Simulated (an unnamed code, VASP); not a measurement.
## ZrO2 (Cubic zirconia): VASP beside the unnamed code

One calculation is typed for both programs; each brings its own data sets. How far apart do they land? The cell is taken from a series of runs on this material, whose earlier steps may have relaxed, scaled, displaced or heated it; both programs get it as it stands.

Method: plane waves, with VASP 6.6.1 beside it; LDA, in the unnamed code.

## (1) Starting point

The structure is tetragonal, space group I4/mmm (No. 139). The conventional cell has a = 3.412 Å, b = 3.412 Å, c = 5.119 Å, α = 90.00°, β = 90.00°, γ = 90.00°. Nearest to O lie 4 Zr at 2.13 Å. Nearest to Zr lie 8 O at 2.13 Å. Farther neighbours and most contacts between anions are not listed.

As a file:

```cif
data_structure
_symmetry_space_group_name_H-M 'I4/mmm'
_symmetry_Int_Tables_number 139
_cell_length_a 3.4121
_cell_length_b 3.4121
_cell_length_c 5.1188
_cell_angle_alpha 90.000
_cell_angle_beta 90.000
_cell_angle_gamma 90.000
_cell_volume 59.59
loop_
_atom_site_label
_atom_site_type_symbol
_atom_site_symmetry_multiplicity
_atom_site_Wyckoff_symbol
_atom_site_fract_x
_atom_site_fract_y
_atom_site_fract_z
_atom_site_occupancy
O1 O 4 d 0.00000 0.50000 0.25000 1
Zr1 Zr 2 a 0.00000 0.00000 0.00000 1
```

## (2) VASP: zone-centre phonons, LDA, pair 1

Second derivatives magnify differences that forces hide, and they need a tight electronic threshold.

Lines of VASP's logs that name or quote its potential files are left out.

INCAR

```
SYSTEM = ZrO2
PREC = Accurate
ENCUT = 600
EDIFF = 1E-08
NELM = 120
ISMEAR = 0
SIGMA = 0.01
LREAL = .FALSE.
ALGO = Normal
GGA = CA
NBANDS = 18
LASPH = .TRUE.
LORBIT = 11
LWAVE = .FALSE.
LCHARG = .FALSE.
ISIF = 2
IBRION = 8
LEPSILON = .TRUE.
GGA_COMPAT = .FALSE.
EFERMI = MIDGAP
KPAR = 2
```

POSCAR

```
ZrO2
1.0
    0.0000000000      2.4127073985      2.5594029956
    2.4127073985      0.0000000000      2.5594029956
    2.4127073985      2.4127073985      0.0000000000
O Zr
2 1
Direct
    0.2500000000      0.2500000000      0.2500000000
    0.7500000000      0.7500000000      0.7500000000
    0.0000000000      0.0000000000      0.0000000000
```

KPOINTS

```
Automatic mesh
0
Gamma
8 8 8
0 0 0
```

PAW data sets: O and Zr_sv (LDA family, release 64).

Started as:

```console
mpirun -np 2 vasp_std
```

Numbers of over 12 decimals in the logs are rounded to 6 here.

Output:

```text
[banner, memory and clock lines left out]
running    2 mpi-ranks, on    1 nodes
 distrk:  each k-point on    1 cores,    2 groups
 distr:  one band on    1 cores,    1 groups

 POSCAR found type information on POSCAR O Zr
 POSCAR found :  2 types and       3 ions
 LDA part: xc-table for (Slater(with rela. corr.)+CA(PZ))
 , standard interpolation
 POSCAR, INCAR and KPOINTS ok, starting setup
 FFT: planning ... GRIDC
 FFT: planning ... GRID_SOFT
 FFT: planning ... GRID
 WAVECAR not read
 entering main loop
       N       E                     dE             d eps       ncg     rms          rms(c)
DAV:   1     0.201332327364E+03    0.20133E+03   -0.15844E+04  2124   0.155E+03
DAV:   2    -0.272588462233E+02   -0.22859E+03   -0.22274E+03  2536   0.388E+02
DAV:   3    -0.369316328374E+02   -0.96728E+01   -0.96337E+01  2846   0.763E+01
DAV:   4    -0.371947068175E+02   -0.26307E+00   -0.26285E+00  2882   0.102E+01
DAV:   5    -0.371993807954E+02   -0.46740E-02   -0.46738E-02  2650   0.125E+00    0.303E+01
DAV:   6    -0.312472160982E+02    0.59522E+01   -0.23715E+01  2208   0.419E+01    0.114E+01
DAV:   7    -0.311907115979E+02    0.56505E-01   -0.12236E+00  2830   0.813E+00    0.880E+00
DAV:   8    -0.311450472118E+02    0.45664E-01   -0.23472E-01  2238   0.454E+00    0.176E+00
DAV:   9    -0.311371589855E+02    0.78882E-02   -0.43439E-02  2300   0.154E+00    0.508E-01
DAV:  10    -0.311371690354E+02   -0.10050E-04   -0.44823E-03  2244   0.693E-01    0.290E-01
DAV:  11    -0.311370667898E+02    0.10225E-03   -0.73803E-04  2182   0.279E-01    0.343E-02
DAV:  12    -0.311370594154E+02    0.73745E-05   -0.55336E-05  2522   0.663E-02    0.222E-02
DAV:  13    -0.311370589998E+02    0.41557E-06   -0.17742E-06  2410   0.131E-02    0.607E-03
DAV:  14    -0.311370589389E+02    0.60857E-07   -0.17239E-07  2448   0.400E-03    0.297E-03
DAV:  15    -0.311370589305E+02    0.84333E-08   -0.25183E-08  1930   0.175E-03
   1 F= -.31137059E+02 E0= -.31137059E+02  d E =0.000000E+00
 Linear response reoptimize wavefunctions to high precision
DAV:   1    -0.311370589305E+02    0.40927E-10   -0.43743E-09  2114   0.502E-04
DAV:   2    -0.311370589305E+02   -0.44110E-10   -0.15284E-10  1074   0.821E-05
 Linear response G [H, r] |phi>, progress :
  Direction:   1
       N       E                     dE             d eps       ncg     rms
RMM:   1    -0.912945117523E+02   -0.91295E+02    0.73620E+02  4746   0.162E+02
RMM:   2    -0.919114441660E+02   -0.61693E+00   -0.20290E+01  3810   0.299E+01
RMM:   3    -0.934686960344E+02   -0.15573E+01   -0.99699E+00  4661   0.984E+00
RMM:   4    -0.936607609332E+02   -0.19206E+00   -0.14446E+00  4954   0.389E+00
RMM:   5    -0.937024931888E+02   -0.41732E-01   -0.26291E-01  5016   0.142E+00
RMM:   6    -0.937098060066E+02   -0.73128E-02   -0.55592E-02  4973   0.568E-01
RMM:   7    -0.937113501183E+02   -0.15441E-02    0.16547E-01  4830   0.237E-01
RMM:   8    -0.937111357344E+02    0.21438E-03    0.84207E-02  4840   0.111E-01
RMM:   9    -0.937109849400E+02    0.15079E-03    0.68739E-02  4849   0.555E-02
RMM:  10    -0.937109075600E+02    0.77380E-04    0.40878E-02  4824   0.293E-02
RMM:  11    -0.937108979021E+02    0.96579E-05    0.36505E-02  4789   0.159E-02
RMM:  12    -0.937108666233E+02    0.31279E-04    0.20759E-02  4705   0.885E-03
RMM:  13    -0.937108774688E+02   -0.10846E-04    0.16470E-02  4489   0.507E-03
RMM:  14    -0.937108628089E+02    0.14660E-04    0.95347E-03  4231   0.293E-03
[...]
RMM:  22    -0.937108721734E+02   -0.12528E-06    0.31078E-04  2368   0.107E-04
RMM:  23    -0.937108723804E+02   -0.20708E-06    0.21818E-04  2306   0.879E-05
RMM:  24    -0.937108724247E+02   -0.44242E-07    0.12779E-04  2227   0.761E-05
RMM:  25    -0.937108725100E+02   -0.85322E-07    0.87931E-05  2157   0.687E-05
RMM:  26    -0.937108725136E+02   -0.36257E-08    0.51694E-05  2103   0.643E-05
RMM:  27    -0.937108725701E+02   -0.56478E-07    0.34837E-05  2044   0.613E-05
RMM:  28    -0.937108725748E+02   -0.46822E-08    0.20150E-05  1999   0.597E-05
RMM:  29    -0.937108725501E+02    0.24716E-07    0.13535E-05  1997   0.587E-05
 Linear response G [H, r] |phi>, progress :
  Direction:   2
       N       E                     dE             d eps       ncg     rms
RMM:   1    -0.916597292002E+02   -0.91660E+02    0.71482E+02  4704   0.159E+02
RMM:   2    -0.902422905707E+02    0.14174E+01   -0.17541E+01  3761   0.289E+01
[...]
RMM:  14    -0.437888513878E+00   -0.53462E-06   -0.46781E-06  4334   0.449E-04    0.688E-05
RMM:  15    -0.437888017397E+00    0.49648E-06   -0.33272E-06  3749   0.283E-04    0.645E-05
RMM:  16    -0.437888236698E+00   -0.21930E-06   -0.20746E-06  3076   0.165E-04    0.219E-05
RMM:  17    -0.437888215423E+00    0.21275E-07   -0.14341E-06  2637   0.106E-04    0.374E-05
RMM:  18    -0.437888313810E+00   -0.98387E-07   -0.90005E-07  2494   0.814E-05    0.230E-05
RMM:  19    -0.437888385655E+00   -0.71845E-07   -0.62100E-07  2456   0.697E-05    0.832E-06
 change of polarisation eV/A/(eV/A) component  3 :    -0.013     0.029     0.841
 dielectric tensor                  component  3 :    -0.079     0.177     6.106
 Linear response DOF=           4
 Linear response progress:
  Degree of freedom:   1/  4
       N       E                     dE             d eps       ncg     rms          rms(c)
[...]
RMM:   4    -0.361886924189E+00   -0.20089E-02   -0.10410E-03  6685   0.197E-01    0.263E-02
RMM:   5    -0.361992238239E+00   -0.10531E-03   -0.38119E-04  7901   0.699E-02    0.800E-03
RMM:   6    -0.362027999863E+00   -0.35762E-04   -0.48970E-05  8107   0.253E-02    0.516E-03
RMM:   7    -0.362008862095E+00    0.19138E-04   -0.10366E-05  7862   0.115E-02    0.130E-03
RMM:   8    -0.362023817718E+00   -0.14956E-04   -0.67333E-06  8050   0.525E-03    0.758E-04
RMM:   9    -0.362028428927E+00   -0.46112E-05   -0.45971E-06  8362   0.254E-03    0.271E-04
RMM:  10    -0.362027057407E+00    0.13715E-05   -0.42010E-06  8472   0.126E-03    0.371E-05
RMM:  11    -0.362026988221E+00    0.69186E-07   -0.21131E-06  8772   0.624E-04    0.602E-05
RMM:  12    -0.362027154291E+00   -0.16607E-06   -0.15741E-06  8455   0.312E-04    0.462E-05
RMM:  13    -0.362027302024E+00   -0.14773E-06   -0.50928E-07  8290   0.176E-04    0.818E-06
RMM:  14    -0.362027271497E+00    0.30527E-07   -0.43725E-07  8592   0.965E-05    0.102E-05
RMM:  15    -0.362027311642E+00   -0.40145E-07   -0.17399E-07  8161   0.555E-05    0.224E-06
RMM:  16    -0.362027312884E+00   -0.12416E-08   -0.15038E-07  8389   0.317E-05    0.778E-07
RMM:  17    -0.362027310681E+00    0.22030E-08   -0.47917E-08  7965   0.182E-05    0.186E-06
 first order change of Fermi-energy   0.80204E-04
 force on displaced ion       1 direction 3 :  -0.000  -0.000 -12.128
 Born effective charge ion    1 direction 3 :   0.000   0.000  -3.024
 Linear response progress:
  Degree of freedom:   3/  4
       N       E                     dE             d eps       ncg     rms          rms(c)
RMM:   1    -0.707248413374E+00   -0.70725E+00    0.18563E+00  4244   0.123E+01
RMM:   2    -0.660363195918E+00    0.46885E-01   -0.99672E-02  5274   0.224E+00    0.216E-01
RMM:   3    -0.662724643326E+00   -0.23614E-02   -0.30375E-02  6238   0.635E-01    0.814E-02
RMM:   4    -0.664454130629E+00   -0.17295E-02   -0.88892E-03  7861   0.273E-01    0.425E-02
RMM:   5    -0.664746068553E+00   -0.29194E-03   -0.68409E-04  7843   0.981E-02    0.954E-03
RMM:   6    -0.664738074752E+00    0.79938E-05   -0.14118E-04  8157   0.415E-02    0.433E-03
RMM:   7    -0.664715708039E+00    0.22367E-04   -0.29789E-05  8043   0.191E-02    0.112E-03
RMM:   8    -0.664712732308E+00    0.29757E-05   -0.10622E-05  8272   0.912E-03    0.553E-04
RMM:   9    -0.664713736866E+00   -0.10046E-05   -0.13577E-05  8111   0.498E-03    0.217E-04
RMM:  10    -0.664714960261E+00   -0.12234E-05   -0.10160E-05  8321   0.282E-03    0.230E-04
RMM:  11    -0.664715762945E+00   -0.80268E-06   -0.81633E-06  8244   0.177E-03    0.949E-05
RMM:  12    -0.664716414620E+00   -0.65167E-06   -0.53662E-06  8587   0.112E-03    0.103E-04
RMM:  13    -0.664719057281E+00   -0.26427E-05   -0.43987E-06  7706   0.851E-04    0.688E-05
RMM:  14    -0.664717303522E+00    0.17538E-05   -0.28658E-06  7666   0.599E-04    0.409E-05
[...]
RMM:  19    -0.664719259383E+00   -0.33129E-06   -0.73914E-07  8115   0.121E-04    0.195E-06
RMM:  20    -0.664719149013E+00    0.11037E-06   -0.50541E-07  7670   0.893E-05    0.582E-06
RMM:  21    -0.664719346046E+00   -0.19703E-06   -0.41353E-07  7604   0.708E-05    0.192E-06
RMM:  22    -0.664719372727E+00   -0.26680E-07   -0.27629E-07  8192   0.523E-05    0.249E-06
RMM:  23    -0.664719438783E+00   -0.66056E-07   -0.22425E-07  7576   0.409E-05    0.201E-06
RMM:  24    -0.664719438422E+00    0.36116E-09   -0.14905E-07  6094   0.309E-05    0.309E-06
RMM:  25    -0.664719429072E+00    0.93497E-08   -0.11857E-07  5233   0.244E-05    0.450E-06
RMM:  26    -0.664719437460E+00   -0.83880E-08   -0.79714E-08  4876   0.192E-05    0.495E-06
 first order change of Fermi-energy   0.10341E-03
 force on displaced ion       3 direction 1 :  -9.401   0.000   0.000
 Born effective charge ion    3 direction 1 :   5.654   0.000   0.000
 Linear response progress:
  Degree of freedom:   4/  4
       N       E                     dE             d eps       ncg     rms          rms(c)
RMM:   1    -0.704741630644E+00   -0.70474E+00    0.19883E+00  2714   0.123E+01
RMM:   2    -0.658038782539E+00    0.46703E-01   -0.97699E-02  3272   0.220E+00    0.217E-01
RMM:   3    -0.660303339220E+00   -0.22646E-02   -0.31225E-02  3770   0.633E-01    0.818E-02
RMM:   4    -0.662029419632E+00   -0.17261E-02   -0.91470E-03  4702   0.272E-01    0.427E-02
RMM:   5    -0.662337967048E+00   -0.30855E-03   -0.72336E-04  4689   0.961E-02    0.129E-02
RMM:   6    -0.662308840744E+00    0.29126E-04   -0.12962E-04  4823   0.398E-02    0.310E-03
RMM:   7    -0.662285559433E+00    0.23281E-04   -0.26049E-05  4913   0.175E-02    0.131E-03
RMM:   8    -0.662283607569E+00    0.19519E-05   -0.27004E-07  4859   0.836E-03    0.558E-04
RMM:   9    -0.662285724647E+00   -0.21171E-05   -0.11602E-06  4857   0.439E-03    0.989E-05
RMM:  10    -0.662286501277E+00   -0.77663E-06   -0.40247E-07  5044   0.238E-03    0.163E-04
RMM:  11    -0.662286628068E+00   -0.12679E-06    0.83179E-07  4952   0.148E-03    0.380E-05
RMM:  12    -0.662286721815E+00   -0.93747E-07    0.10514E-06  5116   0.916E-04    0.560E-05
RMM:  13    -0.662285915724E+00    0.80609E-06    0.62108E-07  4806   0.642E-04    0.101E-04
RMM:  14    -0.662287076258E+00   -0.11605E-05    0.77565E-07  4803   0.443E-04    0.890E-05
RMM:  15    -0.662288130178E+00   -0.10539E-05    0.64314E-07  4680   0.325E-04    0.527E-05
RMM:  16    -0.662289378218E+00   -0.12480E-05    0.48157E-07  4682   0.247E-04    0.315E-05
RMM:  17    -0.662290058923E+00   -0.68070E-06    0.41296E-07  4708   0.183E-04    0.150E-05
RMM:  18    -0.662290195921E+00   -0.13700E-06    0.30671E-07  5138   0.128E-04    0.121E-05
RMM:  19    -0.662290028428E+00    0.16749E-06    0.24144E-07  4712   0.937E-05    0.574E-06
RMM:  20    -0.662290120993E+00   -0.92565E-07    0.18688E-07  4947   0.700E-05    0.490E-06
RMM:  21    -0.662290099269E+00    0.21724E-07    0.14499E-07  4606   0.546E-05    0.117E-06
RMM:  22    -0.662290090014E+00    0.92551E-08    0.12099E-07  4459   0.408E-05    0.239E-06
RMM:  23    -0.662290123692E+00   -0.33678E-07    0.89161E-08  3749   0.316E-05    0.229E-06
RMM:  24    -0.662290128668E+00   -0.49757E-08    0.76623E-08  3076   0.244E-05    0.301E-06
 first order change of Fermi-energy  -0.49648E-04
 force on displaced ion       3 direction 3 :   0.000   0.000  -9.869
 Born effective charge ion    3 direction 3 :   0.000   0.000   6.048
 Born effective charges drift removed
 Linear response finished
```

(Continued in part 2 of 3.)

[Lines on the potential files, build, host, timing and source positions are cut from VASP's logs without a mark.]

[Logs are printed without paths, hosts, clocks, repeated set-up lines and the standing remarks that a program may print on its own settings, such as how far it seeks lower states.]

[Hosts, paths, dates, database ids (printed as entryN), source tags and the programs' standing remarks are cut or masked in the printed files.]

[VASP runs that did not converge can be left out without a line of their own.]
